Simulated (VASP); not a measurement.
# VBiO4 (I4_1/a) in VASP: single point with PBE-based global hybrid

Aim: the single point of VBiO4 with PBE-based global hybrid.

Program: VASP 6.6.1. These are calculated values, not measurements. Logs are shortened: lines on timing, memory, paths and dates and some standing lists are left out, and cuts for length are marked.

### 1 The cell of the first run

It takes space group I4_1/a (No. 88, tetragonal). The conventional cell has a = 5.122 Å, b = 5.122 Å, c = 11.592 Å, α = 90.00°, β = 90.00°, γ = 90.00°. V (site symmetry -4) has 4 O at 1.73 Å within 2.3 Å. Bi (site symmetry -4) has 8 O at 2.42 to 2.47 Å within 3.2 Å. Within 2.3 Å of O (site symmetry 1) lie 1 V at 1.73 Å.

### 2 Single point, PBE-based global hybrid

Input file POSCAR:

```
VBiO4
1.0
   -2.5610529200      2.5610529200      5.7960647000
    2.5610529200     -2.5610529200      5.7960647000
    2.5610529200      2.5610529200     -5.7960647000
V Bi O
2 2 8
Direct
    0.5000000000      0.5000000000      0.0000000000
    0.2500000000      0.7500000000      0.5000000000
    0.0000000000      0.0000000000      0.0000000000
    0.7500000000      0.2500000000      0.5000000000
    0.1708510900      0.5619027600      0.8910062600
    0.3119027600      0.9208965000      0.8910516700
    0.0298448300      0.4208510900      0.1089483300
    0.6708965000      0.2798448300      0.1089937400
    0.0791035000      0.9701551700      0.3910062600
    0.7201551700      0.8291489100      0.3910516700
    0.5791489100      0.6880972400      0.6089937400
    0.4380972400      0.3291035000      0.6089483300
```

Input file INCAR.step1:

```
PREC     = Accurate       # precision mode
ENCUT    = 520            # plane-wave cutoff, eV
EDIFF    = 1E-5           # SCF threshold, eV
ISMEAR   = 0              # smearing method
SIGMA    = 0.01           # smearing width, eV
LREAL    = False          # projectors in reciprocal space
LASPH    = True           # aspherical terms in the spheres
NELM     = 80             # most SCF steps
ALGO     = Normal         # electronic algorithm
ISIF     = 2              # what is computed and relaxed
LWAVE    = True           # write WAVECAR
LCHARG   = False          # write CHGCAR
GGA      = PE             # functional
NBANDS   = 64             # bands
LUSENCCL = False
```

Input file INCAR.step2:

```
PREC     = Accurate       # precision mode
ENCUT    = 520            # plane-wave cutoff, eV
EDIFF    = 1E-7           # SCF threshold, eV
ISMEAR   = 0              # smearing method
SIGMA    = 0.01           # smearing width, eV
LREAL    = False          # projectors in reciprocal space
LASPH    = True           # aspherical terms in the spheres
NELM     = 80             # most SCF steps
ALGO     = Normal         # electronic algorithm
ISIF     = 2              # what is computed and relaxed
LWAVE    = False          # write WAVECAR
LCHARG   = False          # write CHGCAR
GGA      = PE             # functional
LHFCALC  = True           # exact exchange
AEXX     = 0.5            # exact-exchange fraction
PRECFOCK = Fast         
ISTART   = 1            
NBANDS   = 64             # bands
LUSENCCL = False
```

Input file KPOINTS:

```
Automatic mesh
0
Gamma
  4 4 4
```

Potentials or basis: VASP PAW PBE potentials, release 64 (V_sv, Bi_d, O).

Command:

```
$ cat potpaw_PBE.64/V_sv/POTCAR potpaw_PBE.64/Bi_d/POTCAR potpaw_PBE.64/O/POTCAR > POTCAR
$ cp INCAR.step1 INCAR
$ mpirun -np 1 vasp_std > vasp.out
$ cp INCAR.step2 INCAR
$ mpirun -np 1 vasp_std > vasp.out
```

OUTCAR:

```text
PREC = Accurate
   ENCUT = 520
   EDIFF = 1E-7
   ISMEAR = 0
   LREAL = False
   LASPH = True
   NELM = 80
   ISIF = 2
   GGA = PE
   LHFCALC = True
   AEXX = 0.5
   PRECFOCK = Fast
   ISTART = 1

 ion  position               nearest neighbor table
   1  0.500  0.500  0.000-   5 1.73  10 1.73   8 1.73  12 1.73
   2  0.250  0.750  0.500-   7 1.73  11 1.73   9 1.73   6 1.73
   3  0.000  0.000  0.000-  10 2.42   5 2.42  12 2.42   8 2.42   9 2.47   6 2.47  11 2.47   7 2.47
                             4 3.87   4 3.87   4 3.87   4 3.87
   4  0.750  0.250  0.500-   7 2.42  11 2.42   6 2.42   9 2.42   8 2.47  12 2.47   5 2.47  10 2.47
                             3 3.87   3 3.87   3 3.87   3 3.87
   5  0.171  0.562  0.891-   1 1.73   3 2.42   4 2.47
   6  0.312  0.921  0.891-   2 1.73   4 2.42   3 2.47
   7  0.030  0.421  0.109-   2 1.73   4 2.42   3 2.47
   8  0.671  0.280  0.109-   1 1.73   3 2.42   4 2.47
   9  0.079  0.970  0.391-   2 1.73   4 2.42   3 2.47
  10  0.720  0.829  0.391-   1 1.73   3 2.42   4 2.47
  11  0.579  0.688  0.609-   2 1.73   4 2.42   3 2.47
  12  0.438  0.329  0.609-   1 1.73   3 2.42   4 2.47

  LATTYP: Found a body centered tetragonal cell.
 ALAT       =     5.1221058400
 C/A-ratio  =     2.2631569441

  Lattice vectors:

 A1 = (  -2.5610529200,   2.5610529200,   5.7960647000)
 A2 = (   2.5610529200,  -2.5610529200,   5.7960647000)
 A3 = (   2.5610529200,   2.5610529200,  -5.7960647000)

Analysis of symmetry for initial positions (statically):
=====================================================================
 Subroutine PRICEL returns:
 Original cell was already a primitive cell.

 Routine SETGRP: Setting up the symmetry group for a
 body centered tetragonal supercell.

 Subroutine GETGRP returns: Found  8 space group operations
 (whereof  4 operations were pure point group operations)
 out of a pool of 16 trial point group operations.

The static configuration has the point symmetry S_4 .
 The point group associated with its full space group is C_4h.

Analysis of symmetry for dynamics (positions and initial velocities):
=====================================================================
 Subroutine PRICEL returns:
 Original cell was already a primitive cell.

 Routine SETGRP: Setting up the symmetry group for a
 body centered tetragonal supercell.

 Subroutine GETGRP returns: Found  8 space group operations
 (whereof  4 operations were pure point group operations)
 out of a pool of 16 trial point group operations.

The dynamic configuration has the point symmetry S_4 .
 The point group associated with its full space group is C_4h.

 Subroutine INISYM returns: Found  8 space group operations
 (whereof  4 operations are pure point group operations),
 and found     1 'primitive' translations

----------------------------------------------------------------------------------------

                                     Primitive cell

  volume of cell :     152.0654

  direct lattice vectors                    reciprocal lattice vectors
    -2.561052920  2.561052920  5.796064700     0.000000000  0.195232202  0.086265428
     2.561052920 -2.561052920  5.796064700     0.195232202  0.000000000  0.086265428
     2.561052920  2.561052920 -5.796064700     0.195232202  0.195232202  0.000000000

  length of vectors
     6.834643379  6.834643379  6.834643379     0.213441647  0.213441647  0.276100027

  position of ions in fractional coordinates (direct lattice)
     0.500000000  0.500000000  0.000000000
     0.250000000  0.750000000  0.500000000
     0.000000000  0.000000000  0.000000000
     0.750000000  0.250000000  0.500000000
     0.170851090  0.561902760  0.891006260
     0.311902760  0.920896500  0.891051670
     0.029844830  0.420851090  0.108948330
     0.670896500  0.279844830  0.108993740
     0.079103500  0.970155170  0.391006260
     0.720155170  0.829148910  0.391051670
     0.579148910  0.688097240  0.608993740
     0.438097240  0.329103500  0.608948330

  ion indices of the primitive-cell ions
   primitive index   ion index
                 1           1
                 2           2
                 3           3
[... 30 lines left out ...]

 Subroutine IBZKPT returns following result:
 ===========================================

 Found     14 irreducible k-points:

 Following reciprocal coordinates:
            Coordinates               Weight
  0.000000  0.000000  0.000000      1.000000
  0.250000  0.000000  0.000000      8.000000
  0.500000  0.000000  0.000000      4.000000
  0.250000  0.250000  0.000000      8.000000
  0.500000  0.250000  0.000000      8.000000
  0.500000 -0.250000 -0.250000      8.000000
 -0.250000  0.250000  0.000000      4.000000
  0.500000  0.500000  0.000000      2.000000
  0.250000  0.250000  0.250000      2.000000
 -0.250000  0.250000  0.250000      4.000000
  0.500000  0.500000  0.250000      4.000000
 -0.250000  0.500000  0.250000      8.000000
 -0.250000 -0.250000  0.250000      2.000000
  0.500000  0.500000  0.500000      1.000000
   k-points           NKPTS =     14   k-points in BZ     NKDIM =     64   number of bands    NBANDS=     64
   number of dos      NEDOS =    301   number of ions     NIONS =     12
   total plane-waves  NPLWV = 157464
   dimension x,y,z NGX =    54 NGY =   54 NGZ =   54
   dimension x,y,z NGXF=   108 NGYF=  108 NGZF=  108
   ions per type =               2   2   8
   NGX,Y,Z   is equivalent  to a cutoff of  13.13, 13.13, 13.13 a.u.
   NGXF,Y,Z  is equivalent  to a cutoff of  26.27, 26.27, 26.27 a.u.
 SYSTEM =  unknown system
   PREC   = accura    normal or accurate (medium, high low for compatibility)
   ISTART =      1    job   : 0-new  1-cont  2-samecut
   ICHARG =      0    charge: 1-file 2-atom 10-const
   ISPIN  =      1    spin polarized calculation?
   LNONCOLLINEAR =      F non collinear calculations
   LSORBIT =      F    spin-orbit coupling
   LASPH  =      T    aspherical Exc in radial PAW
   ENCUT  =  520.0 eV  38.22 Ry    6.18 a.u.  12.71 12.71 12.71*2*pi/ulx,y,z
   NELM   =     80;   NELMIN=  2; NELMDL=  0     # of ELM steps
   EDIFF  = 0.1E-06   stopping-criterion for ELM
   LREAL  =      F    real-space projection
   EDIFFG = 0.1E-05   stopping-criterion for IOM
   NSW    =      0    number of steps for IOM
   IBRION =     -1    ionic relax: 0-MD 1-quasi-New 2-CG
   NFREE  =      0    steps in history (QN), initial steepest desc. (CG)
   ISIF   =      2    stress and relaxation
   ISYM   =      3    0-nonsym 1-usesym 2-fastsym
   POTIM  = 0.5000    time-step for ionic-motion
   TEBEG  =    0.0;   TEEND  =   0.0 temperature during run
   PSTRESS=    0.0 pullay stress
   NELECT =     104.0000    total number of electrons
   NUPDOWN=      -1.0000    fix difference up-down
   EMIN   =  10.00;   EMAX   =-10.00  energy-range for DOS
   EFERMI =   0.00;   METHOD = LEGACY
   ISMEAR =     0;   SIGMA  =   0.01  broadening in eV -4-tet -1-fermi 0-gaus
   EFERMI_NEDOS =   21; number of points for ismear=-14 and -15
   IALGO  =     38    algorithm
   IMIX   =      1    mixing-type and parameters
     AMIX     =   0.40;   BMIX     =  1.00
     AMIX_MAG =   1.60;   BMIX_MAG =  1.00
  volume/ion in A,a.u.               =      12.67        85.52
  Fermi-wavevector in a.u.,A,eV,Ry     =   1.442367  2.725679 28.305875  2.080423
  Thomas-Fermi vector in A             =   2.560895
   LORBIT       =      0    0 simple, 1 ext, 2 COOP (PROOUT), +10 PAW based schemes
   GGA     = PE    functional components
   LHFCALC =     T    Hartree Fock is set to
   PRECFOCK=fast      Normal, Fast or Accurate (Low or Medium for compatibility)
   ENCUT4O =  -1.0   cutoff for four orbital integrals eV
   NKREDX  =     1    reduce k-point grid by
   NKREDY  =     1    reduce k-point grid by
   NKREDZ  =     1    reduce k-point grid by
   AEXX    =    0.5000 exact exchange contribution
   HFSCREEN=    0.0000 screening length (either q_TF or 0.3 A-1)
   HFSCREENC=   0.0000 screening length for correlation (either q_TF or 0.3 A-1)
   ENCUTFOCK=  -1.0 apply spherical cutoff to Coloumb kernel
   IVDW    =     0    specifies the selected vdW correction
   LEPSILON=     F    determine dielectric tensor
   LRPA    =     F    only Hartree local field effects (RPA)
 non-spin polarized calculation
 Gauss-broadening in eV      SIGMA  =   0.01
  energy-cutoff  :      520.00
  volume of cell :      152.07
 maximum number of plane-waves:      4141
 NGX is ok and might be reduce to    54
  NGX = 28; NGY = 28; NGZ = 28

 number of electron     104.0000009 magnetization

 Free energy of the ion-electron system (eV)
  ---------------------------------------------------
  ext. energy  EPLUGINS =         0.00000000
  ---------------------------------------------------
  free energy    TOTEN  =      -149.12647220 eV

  energy without entropy =     -149.12647220  energy(sigma->0) =     -149.12647220

 E-fermi :   2.5634     XC(G=0):  -6.2631

 val. band max:        2.4984580234   @ k =  -0.2500   0.2500   0.2500
 cond. band min:       8.5755445006   @ k =   0.5000   0.0000   0.0000
 fundamental gap:      6.0770864772
 Fermi energy:         2.5634055200

 k-point     1 :       0.0000    0.0000    0.0000
  band No.  band energies     occupation
      1     -71.9887      2.00000
      2     -71.9878      2.00000
      3     -42.5389      2.00000
      4     -42.5389      2.00000
      5     -42.5364      2.00000
      6     -42.5364      2.00000
[... 927 lines left out ...]
     63      11.7878      0.00000
     64      11.7878      0.00000

------------------------ aborting loop because EDIFF is reached ----------------------------------------

  FORCE on cell =-STRESS in cart. coord.  units (eV):
  Direction    XX          YY          ZZ          XY          YZ          ZX
  --------------------------------------------------------------------------------------
  -------------------------------------------------------------------------------------
  Total       -8.8589385     -8.8589385     -7.7371100      0.0000002     -0.0000000      0.0000000
  in kB      -93.3387425    -93.3387425    -81.5190352      0.0000019     -0.0000000      0.0000000
  external PRESSURE =     -89.3988401 kB  Pullay stress =       0.0000000 kB

 VOLUME and BASIS-vectors are now :
 -----------------------------------------------------------------------------
  energy-cutoff  :      520.00
  volume of cell :      152.07
      direct lattice vectors                 reciprocal lattice vectors
    -2.561052920  2.561052920  5.796064700     0.000000000  0.195232202  0.086265428
     2.561052920 -2.561052920  5.796064700     0.195232202  0.000000000  0.086265428
     2.561052920  2.561052920 -5.796064700     0.195232202  0.195232202  0.000000000

 POSITION                                       TOTAL-FORCE (eV/Angst)
 -----------------------------------------------------------------------------------
      0.00000      0.00000      5.79606         0.000000      0.000000      0.000000
      2.56105      0.00000      2.89803         0.000000      0.000000      0.000000
      0.00000      0.00000      0.00000         0.000000      0.000000      0.000000
      0.00000      2.56105      2.89803         0.000000      0.000000      0.000000
      3.28342      1.28041     -0.91724        -0.594898      1.068535      0.787790
      3.84170      0.72237      1.98079        -1.068535     -0.594898      0.787790
      1.28041     -0.72237      1.98079         1.068535      0.594898      0.787790
     -0.72237      1.28064      4.87882         0.594898     -1.068535      0.787790
      3.28342     -1.28064      3.81527        -0.594898      1.068535     -0.787790
      1.28064      0.72237      6.71331        -1.068535     -0.594898     -0.787790
      1.83869      1.28064      3.81527         0.594898     -1.068535     -0.787790
      1.28041      1.83869      0.91724         1.068535      0.594898     -0.787790
 -----------------------------------------------------------------------------------
    total drift:                               -0.000000     -0.000000      0.000000

  FREE ENERGIE OF THE ION-ELECTRON SYSTEM (eV)
  ---------------------------------------------------
  free  energy   TOTEN  =      -149.1264722014 eV

  energy  without entropy=     -149.1264722014  energy(sigma->0) =     -149.12647220
```

Run time: 52 min. Hardware: 1 × NVIDIA H100 80GB with 1 thread of AMD EPYC 7R13 (Zen 3), shared host; peak memory 1.4 GiB.

Results:

```
Free energy            : -149.1265 eV
Pressure               : -8.9 GPa
Largest force          : 1.455 eV/Å
Band gap on the k mesh : 6.08 eV, indirect (the least direct gap lies 2.5 meV higher)
```

Forces on the atoms (eV/Å):
```
V    0.000  0.000  0.000
V    0.000  0.000  0.000
Bi   0.000  0.000  0.000
Bi   0.000  0.000  0.000
O   -0.595  1.069  0.788
O   -1.069 -0.595  0.788
O    1.069  0.595  0.788
O    0.595 -1.069  0.788
O   -0.595  1.069 -0.788
O   -1.069 -0.595 -0.788
O    0.595 -1.069 -0.788
O    1.069  0.595 -0.788
```

Stress tensor (GPa, compression positive):
```
-9.33  0.00  0.00
 0.00 -9.33  0.00
 0.00  0.00 -8.15
```

Caveat: the k points lie up to 0.43 Å⁻¹ apart; the PAW data sets were made with another functional, which shifts forces and pressure a little; spin-orbit coupling is left out, which moves the levels of the heavy elements. A k mesh can miss the band edges.
